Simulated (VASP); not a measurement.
# Hf3Au (Pm-3m) in VASP: settings compared

Aim: see how the results for Hf3Au move with the level of theory and the settings. Levels: LDA, PBEsol+D3(BJ). Tasks: single point, relaxation of cell and atoms.

All numbers are computed with VASP 6.6.1; they aren't measurements. Logs are shortened: lines on timing, memory, paths and dates and some standing lists are left out, and cuts for length are marked.

### 1 The cell of the first run

The structure is cubic, space group Pm-3m (No. 221). Conventional cell: a = 4.244 Å, b = 4.244 Å, c = 4.244 Å, α = 90.00°, β = 90.00°, γ = 90.00°. Within 4.0 Å of Hf (site symmetry 4/mmm) lie 8 Hf at 3.00 Å and 4 Au at 3.00 Å. Au (site symmetry m-3m) has 12 Hf at 3.00 Å within 4.0 Å.

### 2 Single point, LDA

File INCAR:

```
PREC = Accurate
ENCUT = 500
EDIFF = 1E-6
ISMEAR = -1
SIGMA = 0.1
LREAL = F
LASPH = T
NELM = 120
ALGO = Normal
ISIF = 2
LWAVE = F
LCHARG = F
GGA = CA
NBANDS = 28
GGA_COMPAT = F
```

File KPOINTS:

```
Automatic mesh
0
Gamma
  6 6 6
```

File POSCAR:

```
Hf3Au
1.0
    4.2440064906      0.0000000000      0.0000000000
    0.0000000000      4.2440064906      0.0000000000
    0.0000000000      0.0000000000      4.2440064906
Hf Au
3 1
Direct
    0.5000000000      0.0000000000      0.0000000000
    0.0000000000      0.5000000000      0.0000000000
    0.0000000000      0.0000000000      0.5000000000
    0.5000000000      0.5000000000      0.5000000000
```

Potentials or basis: VASP PAW LDA potentials, release 64 (Hf_pv, Au).

Command:

```sh
$ cat potpaw_LDA.64/Hf_pv/POTCAR potpaw_LDA.64/Au/POTCAR > POTCAR
$ mpirun -np 1 vasp_std > vasp.out
```

OUTCAR:

```text
PREC = Accurate
   ENCUT = 500
   EDIFF = 1E-6
   ISMEAR = -1
   LREAL = F
   LASPH = T
   NELM = 120
   ISIF = 2
   GGA = CA

 ion  position               nearest neighbor table
   1  0.500  0.000  0.000-   2 3.00   3 3.00   4 3.00   3 3.00   4 3.00   2 3.00   4 3.00   4 3.00
                             2 3.00   3 3.00   3 3.00   2 3.00
   2  0.000  0.500  0.000-   1 3.00   3 3.00   4 3.00   3 3.00   4 3.00   1 3.00   3 3.00   3 3.00
                             1 3.00   4 3.00   4 3.00   1 3.00
   3  0.000  0.000  0.500-   1 3.00   2 3.00   4 3.00   1 3.00   2 3.00   2 3.00   4 3.00   2 3.00
                             1 3.00   4 3.00   1 3.00   4 3.00
   4  0.500  0.500  0.500-   1 3.00   2 3.00   3 3.00   1 3.00   2 3.00   1 3.00   3 3.00   1 3.00
                             2 3.00   3 3.00   2 3.00   3 3.00

  LATTYP: Found a simple cubic cell.
 ALAT       =     4.2440064906

  Lattice vectors:

 A1 = (   4.2440064906,   0.0000000000,   0.0000000000)
 A2 = (   0.0000000000,   4.2440064906,   0.0000000000)
 A3 = (   0.0000000000,   0.0000000000,   4.2440064906)

Analysis of symmetry for initial positions (statically):
=====================================================================
 Subroutine PRICEL returns:
 Original cell was already a primitive cell.

 Routine SETGRP: Setting up the symmetry group for a
 simple cubic supercell.

 Subroutine GETGRP returns: Found 48 space group operations
 (whereof 48 operations were pure point group operations)
 out of a pool of 48 trial point group operations.

The static configuration has the point symmetry O_h .

Analysis of symmetry for dynamics (positions and initial velocities):
=====================================================================
 Subroutine PRICEL returns:
 Original cell was already a primitive cell.

 Routine SETGRP: Setting up the symmetry group for a
 simple cubic supercell.

 Subroutine GETGRP returns: Found 48 space group operations
 (whereof 48 operations were pure point group operations)
 out of a pool of 48 trial point group operations.

The dynamic configuration has the point symmetry O_h .

 Subroutine INISYM returns: Found 48 space group operations
 (whereof 48 operations are pure point group operations),
 and found     1 'primitive' translations

----------------------------------------------------------------------------------------

                                     Primitive cell

  volume of cell :      76.4413
[... 87 lines left out ...]
   NELM   =    120;   NELMIN=  2; NELMDL= -5     # of ELM steps
   EDIFF  = 0.1E-05   stopping-criterion for ELM
   LREAL  =      F    real-space projection
   EDIFFG = 0.1E-04   stopping-criterion for IOM
   NSW    =      0    number of steps for IOM
   IBRION =     -1    ionic relax: 0-MD 1-quasi-New 2-CG
   NFREE  =      0    steps in history (QN), initial steepest desc. (CG)
   ISIF   =      2    stress and relaxation
   ISYM   =      2    0-nonsym 1-usesym 2-fastsym
   POTIM  = 0.5000    time-step for ionic-motion
   TEBEG  =    0.0;   TEEND  =   0.0 temperature during run
   PSTRESS=    0.0 pullay stress
   NELECT =      41.0000    total number of electrons
   NUPDOWN=      -1.0000    fix difference up-down
   EMIN   =  10.00;   EMAX   =-10.00  energy-range for DOS
   EFERMI =   0.00;   METHOD = LEGACY
   ISMEAR =    -1;   SIGMA  =   0.10  broadening in eV -4-tet -1-fermi 0-gaus
   EFERMI_NEDOS =   21; number of points for ismear=-14 and -15
   IALGO  =     38    algorithm
   IMIX   =      4    mixing-type and parameters
     AMIX     =   0.40;   BMIX     =  1.00
     AMIX_MAG =   1.60;   BMIX_MAG =  1.00
  volume/ion in A,a.u.               =      19.11       128.96
  Fermi-wavevector in a.u.,A,eV,Ry     =   1.330128  2.513577 24.071976  1.769240
  Thomas-Fermi vector in A             =   2.459238
   LORBIT       =      0    0 simple, 1 ext, 2 COOP (PROOUT), +10 PAW based schemes
   GGA     = CA    functional components
   LHFCALC =     F    Hartree Fock is set to
   AEXX    =    0.0000 exact exchange contribution
   IVDW    =     0    specifies the selected vdW correction
   LEPSILON=     F    determine dielectric tensor
   LRPA    =     F    only Hartree local field effects (RPA)
 non-spin polarized calculation
  energy-cutoff  :      500.00
  volume of cell :       76.44
 maximum number of plane-waves:      1980
 NGX is ok and might be reduce to    32
   NGX = 15   NGY = 15   NGZ = 15

 number of electron      40.9999993 magnetization

 Free energy of the ion-electron system (eV)
  ---------------------------------------------------
  ext. energy  EPLUGINS =         0.00000000
  ---------------------------------------------------
  free energy    TOTEN  =       -37.60141428 eV

  energy without entropy =      -37.44228963  energy(sigma->0) =      -37.52185196

 E-fermi :   6.4022     XC(G=0): -12.2530

 val. band max:        6.3900111013   @ k =   0.3333   0.3333   0.3333
 cond. band min:       6.4166865973   @ k =   0.5000   0.3333   0.3333
 fundamental gap:      0.0266754960
 Fermi energy:         6.4021704890

 k-point     1 :       0.0000    0.0000    0.0000
  band No.  band energies     occupation
      1     -24.1088      2.00000
      2     -24.1088      2.00000
      3     -24.1088      2.00000
      4     -23.5729      2.00000
      5     -23.5729      2.00000
      6     -23.5729      2.00000
[... 609 lines left out ...]
     27      10.2103      0.00000
     28      10.2103      0.00000

------------------------ aborting loop because EDIFF is reached ----------------------------------------

  FORCE on cell =-STRESS in cart. coord.  units (eV):
  Direction    XX          YY          ZZ          XY          YZ          ZX
  --------------------------------------------------------------------------------------
  -------------------------------------------------------------------------------------
  Total       -0.0356201     -0.0356201     -0.0356201      0.0000000     -0.0000000      0.0000000
  in kB       -0.7465826     -0.7465826     -0.7465826      0.0000000     -0.0000000      0.0000000
  external PRESSURE =      -0.7465826 kB  Pullay stress =       0.0000000 kB

 VOLUME and BASIS-vectors are now :
 -----------------------------------------------------------------------------
  energy-cutoff  :      500.00
  volume of cell :       76.44
      direct lattice vectors                 reciprocal lattice vectors
     4.244006491  0.000000000  0.000000000     0.235626407  0.000000000  0.000000000
     0.000000000  4.244006491  0.000000000     0.000000000  0.235626407  0.000000000
     0.000000000  0.000000000  4.244006491     0.000000000  0.000000000  0.235626407

 POSITION                                       TOTAL-FORCE (eV/Angst)
 -----------------------------------------------------------------------------------
      2.12200      0.00000      0.00000         0.000000      0.000000      0.000000
      0.00000      2.12200      0.00000         0.000000      0.000000      0.000000
      0.00000      0.00000      2.12200         0.000000      0.000000      0.000000
      2.12200      2.12200      2.12200         0.000000      0.000000      0.000000
 -----------------------------------------------------------------------------------
    total drift:                                0.000000      0.000000     -0.000000

  FREE ENERGIE OF THE ION-ELECTRON SYSTEM (eV)
  ---------------------------------------------------
  free  energy   TOTEN  =       -37.6014142809 eV

  energy  without entropy=      -37.4422896345  energy(sigma->0) =      -37.52185196
```

OSZICAR:

```text
N       E                     dE             d eps       ncg     rms          rms(c)
DAV:   1     0.179928528039E+03    0.17993E+03   -0.21657E+04  1120   0.136E+03
DAV:   2    -0.311608352520E+02   -0.21109E+03   -0.20523E+03  1300   0.339E+02
DAV:   3    -0.399528746990E+02   -0.87920E+01   -0.85569E+01  1436   0.474E+01
DAV:   4    -0.400824826093E+02   -0.12961E+00   -0.12920E+00  1320   0.605E+00
DAV:   5    -0.400845763864E+02   -0.20938E-02   -0.20931E-02  1368   0.712E-01    0.909E+01
DAV:   6    -0.382274340614E+02    0.18571E+01   -0.11342E+01  1248   0.198E+01    0.435E+01
DAV:   7    -0.379796643278E+02    0.24777E+00   -0.54442E+00  1176   0.136E+01    0.186E+01
DAV:   8    -0.376017123805E+02    0.37795E+00   -0.12428E+00  1232   0.706E+00    0.288E+00
DAV:   9    -0.376031026557E+02   -0.13903E-02   -0.97623E-02  1312   0.142E+00    0.104E+00
DAV:  10    -0.376013826141E+02    0.17200E-02   -0.10373E-02  1248   0.616E-01    0.232E-01
DAV:  11    -0.376014128576E+02   -0.30244E-04   -0.23839E-04  1436   0.888E-02    0.907E-02
DAV:  12    -0.376014149065E+02   -0.20489E-05   -0.73292E-06  1148   0.160E-02    0.215E-02
DAV:  13    -0.376014142809E+02    0.62559E-06   -0.17732E-06   944   0.823E-03
   1 F= -.37601414E+02 E0= -.37521852E+02  d E =-.159125E+00
```

stdout:

```text
POSCAR found type information on POSCAR HfAu
 POSCAR found :  2 types and       4 ions
 scaLAPACK will be used
 LDA part: xc-table for (Slater(with rela. corr.)+CA(PZ))
 , standard interpolation
 POSCAR, INCAR and KPOINTS ok, starting setup
 FFT: planning ... GRIDC
 FFT: planning ... GRID_SOFT
 FFT: planning ... GRID
 WAVECAR not read
 entering main loop
```

Wall time 34 s (1 thread of Intel Xeon 8481C, shared host); peak memory 0.17 GiB.

Results:

| Item | Value |
| --- | --- |
| Free energy | -37.6014 eV |
| Pressure | -0.1 GPa |
| Band gap on the k mesh | zero (an odd number of electrons rules out a gap without spin polarisation) |

Caveat: spin-orbit coupling is left out, which moves the levels of the heavy elements.

### 3 Relaxation of cell and atoms, LDA

This run uses another cell than the first one, of 20.59 Å³/atom.

File INCAR:

```
SYSTEM = Hf3Au
ALGO = Normal ; EDIFF = 1E-7
EDIFFG = -0.01 ; ENCUT = 500
GGA = CA ; GGA_COMPAT = .FALSE.
IBRION = 2 ; ISIF = 3
ISMEAR = -1 ; LASPH = .TRUE.
LCHARG = .FALSE. ; LREAL = .FALSE.
LWAVE = .FALSE. ; NELM = 120
NELMIN = 4 ; NSW = 80
PREC = Accurate ; SIGMA = 0.1
```

File KPOINTS:

```
k-points
0
G
  6 6 6
  0 0 0
```

File POSCAR:

```
Hf3Au
1.0
    4.3506540000      0.0000000000      0.0000000000
    0.0000000000      4.3506540000      0.0000000000
    0.0000000000      0.0000000000      4.3506540000
Hf Au
3 1
Direct
    0.5000000000      0.0000000000      0.0000000000
    0.0000000000      0.5000000000      0.0000000000
    0.0000000000      0.0000000000      0.5000000000
    0.5000000000      0.5000000000      0.5000000000
```

Potentials or basis: VASP PAW LDA potentials, release 64 (Hf_pv, Au).

Command:

```sh
$ cat potpaw_LDA.64/Hf_pv/POTCAR potpaw_LDA.64/Au/POTCAR > POTCAR
$ mpirun -np 1 vasp_std > vasp.out
```

Run time: 70 s. Hardware: 1 thread of Intel Xeon (Emerald Rapids), shared host; peak memory 0.18 GiB.

The run converged. Its results:

* Free energy: -37.6032 eV
* Relaxed volume: 19.11 Å³/atom
* Relaxed cell: a = 4.244 Å, b = 4.244 Å, c = 4.244 Å, α = 90.00°, β = 90.00°, γ = 90.00°
* Space group after relaxing (to 0.1 Å): Pm-3m (No. 221)
* Energy gained by relaxing: 46.2 meV/atom
* Ionic steps: 4
* Pressure after relaxing: 0.0 GPa
* Band gap on the k mesh: zero (an odd number of electrons rules out a gap without spin polarisation)

Step by step:
| step | energy change (eV) | largest force (eV/Å) | pressure (GPa) | volume (Å³) |
| --- | --- | --- | --- | --- |
| 1 | 0.0000 | 0.0000 | -9.33 | 82.35 |
| 2 | 0.2157 | 0.0000 | 18.58 | 68.87 |
| 3 | -0.1846 | 0.0000 | -0.29 | 76.56 |
| 4 | -0.1847 | 0.0000 | -0.04 | 76.42 |

Final structure:
```cif
data_structure
_symmetry_space_group_name_H-M 'P 1'
_symmetry_Int_Tables_number 1
_cell_length_a 4.2436
_cell_length_b 4.2436
_cell_length_c 4.2436
_cell_angle_alpha 90.000
_cell_angle_beta 90.000
_cell_angle_gamma 90.000
_cell_volume 76.42
loop_
_atom_site_label
_atom_site_type_symbol
_atom_site_fract_x
_atom_site_fract_y
_atom_site_fract_z
_atom_site_occupancy
Hf1 Hf 0.50000 0.00000 0.00000 1
Hf2 Hf 0.00000 0.50000 0.00000 1
Hf3 Hf 0.00000 0.00000 0.50000 1
Au1 Au 0.50000 0.50000 0.50000 1
```

Levels at points of the mesh, in eV from the Fermi level:
```
           k point  band 17  band 18  band 19  band 20  band 21  band 22  band 23  band 24
(0.00, 0.00, 0.00)    -0.72    -0.72    -0.72     0.09     0.09     2.54     2.54     2.54
(0.50, 0.00, 0.00)    -2.38    -1.07    -0.92    -0.92     1.44     1.44     1.48     1.52
(0.50, 0.50, 0.00)    -3.23    -1.36    -1.25    -0.33    -0.33    -0.32     1.78     1.78
(0.50, 0.50, 0.50)    -1.65    -1.65     0.29     0.29     0.29     1.14     1.14     1.14
```

Caveat: spin-orbit coupling is left out, which moves the levels of the heavy elements.

(Part 1 of 2 ends here.)

The gap in the log of VASP goes by the Fermi energy; the results here count the filled bands.